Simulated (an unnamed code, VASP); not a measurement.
# Cross-check of BPO4 between VASP and the unnamed code, part 3 of 3

One calculation is typed for both programs; each brings its own data sets. How far apart do they land? The cell is taken from a series of runs on this material, whose earlier steps may have relaxed, scaled, displaced or heated it; both programs get it as it stands.

VASP 6.6.1 and the unnamed code.

So far: The structure; the unnamed code: dielectric response, LDA; VASP: dielectric response, LDA; Side by side.

**5. VASP: dielectric response, PBE**

Level of this step: PBE; plane waves and PAW (B, P, O) (VASP).

The response to a field tests empty states and converges slowly with the mesh.

INCAR reads:

```
SYSTEM = BPO4
PREC = Accurate
ENCUT = 520
EDIFF = 1E-08
NELM = 120
ISMEAR = 0
SIGMA = 0.01
LREAL = .FALSE.
ALGO = Normal
GGA = PE
NBANDS = 22
LORBIT = 11
LWAVE = .FALSE.
LCHARG = .FALSE.
ISIF = 2
LEPSILON = .TRUE.
LASPH = .TRUE.
GGA_COMPAT = .FALSE.
EFERMI = MIDGAP
KPAR = 2
```

POSCAR reads:

```
BPO4
1.0
   -2.1719221720      2.1719221720      3.3267978731
    2.1719221720     -2.1719221720      3.3267978731
    2.1719221720      2.1719221720     -3.3267978731
B P O
1 1 4
Direct
    0.2500000000      0.7500000000      0.5000000000
    0.0000000000      0.0000000000      0.0000000000
    0.2693470966      0.3865346603      0.4018494351
    0.6134653397      0.0153147748      0.8828124362
    0.9846852252      0.8674976615      0.5981505649
    0.1325023385      0.7306529034      0.1171875638
```

KPOINTS reads:

```
Automatic mesh
0
Gamma
6 6 6
0 0 0
```

PAW data sets: B, P and O (PBE family, release 64).

On the command line:

```console
mpirun -np 2 vasp_std
```

Numbers of over 12 decimals in the logs are rounded to 6 here.

What it wrote:

```text
[banner, memory and clock lines left out]
running    2 mpi-ranks, on    1 nodes
[...]
LDA part: xc-table for (Slater+PW92), standard interpolation
 POSCAR, INCAR and KPOINTS ok, starting setup
[...]
entering main loop
       N       E                     dE             d eps       ncg     rms          rms(c)
DAV:   1     0.184070007443E+03    0.18407E+03   -0.17595E+04  1584   0.136E+03
DAV:   2    -0.408066489334E+02   -0.22488E+03   -0.21801E+03  2162   0.316E+02
DAV:   3    -0.503213168012E+02   -0.95147E+01   -0.94800E+01  2016   0.680E+01
DAV:   4    -0.504103955446E+02   -0.89079E-01   -0.89017E-01  1980   0.741E+00
[...]
DAV:  13    -0.457097210404E+02   -0.56078E-06   -0.41241E-07  2010   0.508E-03    0.451E-03
DAV:  14    -0.457097211941E+02   -0.15373E-06   -0.24496E-07  1968   0.359E-03    0.989E-04
DAV:  15    -0.457097211938E+02    0.33697E-09   -0.20906E-08  1428   0.116E-03
   1 F= -.45709721E+02 E0= -.45709721E+02  d E =0.000000E+00
 Linear response reoptimize wavefunctions to high precision
[...]
RMM:  12    -0.309283143756E+00    0.26598E-06   -0.12115E-06  7675   0.161E-04    0.144E-05
RMM:  13    -0.309282892247E+00    0.25151E-06   -0.11823E-06  4959   0.720E-05    0.493E-06
 change of polarisation eV/A/(eV/A) component  2 :     0.000     0.567    -0.000
 dielectric tensor                  component  2 :     0.000     2.635    -0.000
 Linear response to external field, progress :
  Direction:   3
       N       E                     dE             d eps       ncg     rms          rms(c)
RMM:   1    -0.299943960282E+00   -0.29994E+00   -0.80211E-01  5497   0.298E+00
RMM:   2    -0.304284859504E+00   -0.43409E-02   -0.68950E-03  5177   0.482E-01    0.109E+00
RMM:   3    -0.295004552116E+00    0.92803E-02   -0.21477E-02  5256   0.875E-01    0.595E-01
RMM:   4    -0.302460535618E+00   -0.74560E-02   -0.43122E-03  5386   0.432E-01    0.230E-01
[...]
RMM:  10    -0.314290755875E+00    0.71105E-06    0.13191E-06  5411   0.543E-04    0.726E-05
RMM:  11    -0.314289949277E+00    0.80660E-06    0.44049E-07  4695   0.147E-04    0.177E-05
RMM:  12    -0.314289924382E+00    0.24895E-07    0.13595E-07  3743   0.889E-05    0.936E-06
 change of polarisation eV/A/(eV/A) component  3 :    -0.022    -0.008     0.576
 dielectric tensor                  component  3 :    -0.063    -0.024     2.659
 Born effective charges drift removed
```

OUTCAR, selected parts (step 5):

```text
  Total        1.5921688      1.5921688      1.7135802      0.0000001     -0.0000000      0.0000000
  in kB       40.6372930     40.6372930     43.7361031      0.0000038     -0.0000000      0.0000000
  external PRESSURE =      41.6702297 kB  Pullay stress =       0.0000000 kB

 POSITION                                       TOTAL-FORCE (eV/Angst)
 -----------------------------------------------------------------------------------
      2.17192      0.00000      1.66340        -0.000000     -0.000000     -0.000000
      0.00000      0.00000      0.00000        -0.000000     -0.000000     -0.000000
      1.12731      0.61826      0.84511        -0.057308      0.095180     -0.045785
      0.61826      3.21654     -0.84511         0.095180      0.057308      0.045785
      1.04461      1.55366      4.17191         0.057308     -0.095180     -0.045785
      1.55366     -1.04461      2.48168        -0.095180     -0.057308      0.045785
 -----------------------------------------------------------------------------------
    total drift:                               -0.000000     -0.000000     -0.000000

 MACROSCOPIC STATIC DIELECTRIC TENSOR (including local field effects in DFT)
 ------------------------------------------------------
           2.635069     0.000000     0.000000
          -0.000000     2.635069    -0.000000
           0.000000     0.000000     2.659157
 ------------------------------------------------------

[... 2 parts as in an earlier step ...]
```

**6. The unnamed code: dielectric response, PBE**

The same cell, functional and mesh now go to the unnamed code, which takes its cutoff from its data sets.

The cell is taken from a series of runs on this material, whose earlier steps may have relaxed, scaled, displaced or heated it; both programs get it as it stands.

input.yaml reads:

```yaml
crystal:
  lattice:
    - [-2.171922172, 2.171922172, 3.3267978731]
    - [2.171922172, -2.171922172, 3.3267978731]
    - [2.171922172, 2.171922172, -3.3267978731]
  atoms:
    - { symbol: B, position: [0.25, 0.75, 0.5] }
    - { symbol: P, position: [0.0, 0.0, 0.0] }
    - { symbol: O, position: [0.2693470966, 0.3865346603, 0.4018494351] }
    - { symbol: O, position: [0.6134653397, 0.0153147748, 0.8828124362] }
    - { symbol: O, position: [0.9846852252, 0.8674976615, 0.5981505649] }
    - { symbol: O, position: [0.1325023385, 0.7306529034, 0.1171875638] }
kpoints:
  mp_grid: { grid: [6, 6, 6] }
hamiltonian:
  xc: pbe
scf:
  occupations: { method: fixed }
output:
  eigenvalues: true
dielectric: {}
```

On the command line:

```console
dft run input.yaml --threads 8 --pin off --max-ram 16384MiB --backend cpu --events-out ev --progress --plain --runs-dir out
```

What it wrote:

```text
[...]
Crystal: 6 atoms, lattice volume = 62.773 Å³
Basis set: ecut = 420 eV, 1251 PW (Γ), exchange–correlation on 64×64×64 points (8 copies of the dense FFT grid, shifted against one another)
Bands: 22, of which v1, the nominal top of the filled ones, is band 16 counted from 1 (15 counted from 0)
Symmetry: 4 space group operations
k-points: 112 of 216 (irreducible under 1 space group operation, time reversal used)
[...]
0.57423    2.70550   -0.00000
         0.00000   -0.00000    2.83329
    site 1:
         3.70995    0.53174   -0.00000
        -0.53174    3.70995   -0.00000
[...]
site 2:
[...]
site 3:
[...]
site 4:
[...]
0.90284    0.00513   -1.65135
    site 5:
        -1.06943    0.01868   -0.00134
        -0.00256   -2.13829    0.92938
        -0.00513    0.90284   -1.65135
  Z* charge neutrality: 2.897e-5 e pre-enforcement
[...]
[key lines of the parts left out:]
SCF converged after 8 iterations
Free energy (F): -3185.122016 eV
Fermi energy:    2.932367 eV
```

Wall time 23 s (8 threads of Arm Neoverse N1, shared host); peak memory 0.79 GiB.

**7. Comparison**

The two programs side by side:

| quantity | unnamed code | VASP | difference |
| --- | --- | --- | --- |
| ε∞ xx | 2.64 | 2.64 | +0.18 % |
| ε∞ yy | 2.64 | 2.64 | +0.18 % |
| ε∞ zz | 2.66 | 2.66 | +0.20 % |
| Born charge of B1 (mean of the diagonal) (e) | 2.75 | 2.74 | +0.01 |
| Born charge of P2 (mean of the diagonal) (e) | 3.73 | 3.69 | +0.04 |
| Born charge of O3 (mean of the diagonal) (e) | -1.62 | -1.61 | -0.01 |

**8. Outcome**

| Property | Result |
| --- | --- |
| difference in ε∞ zz (dielectric response, LDA) | 0.22 % |
| difference in ε∞ zz (dielectric response, PBE) | 0.20 % |

In words: The difference in ε∞ zz is 0.22 % (dielectric response, LDA), within the 5 % picked in this series as the mark of a large difference. Such differences can come from data sets, numerical settings and the points named under the comparisons, not from the functional's error against experiment.

[Lines on the potential files, build, host, timing and source positions are cut from VASP's logs without a mark.]

[Logs are printed without paths, hosts, clocks, repeated set-up lines and the standing remarks that a program may print on its own settings, such as how far it seeks lower states.]

[Hosts, paths, dates, database ids (printed as entryN), source tags and the programs' standing remarks are cut or masked in the printed files.]

[VASP runs that did not converge can be left out without a line of their own.]
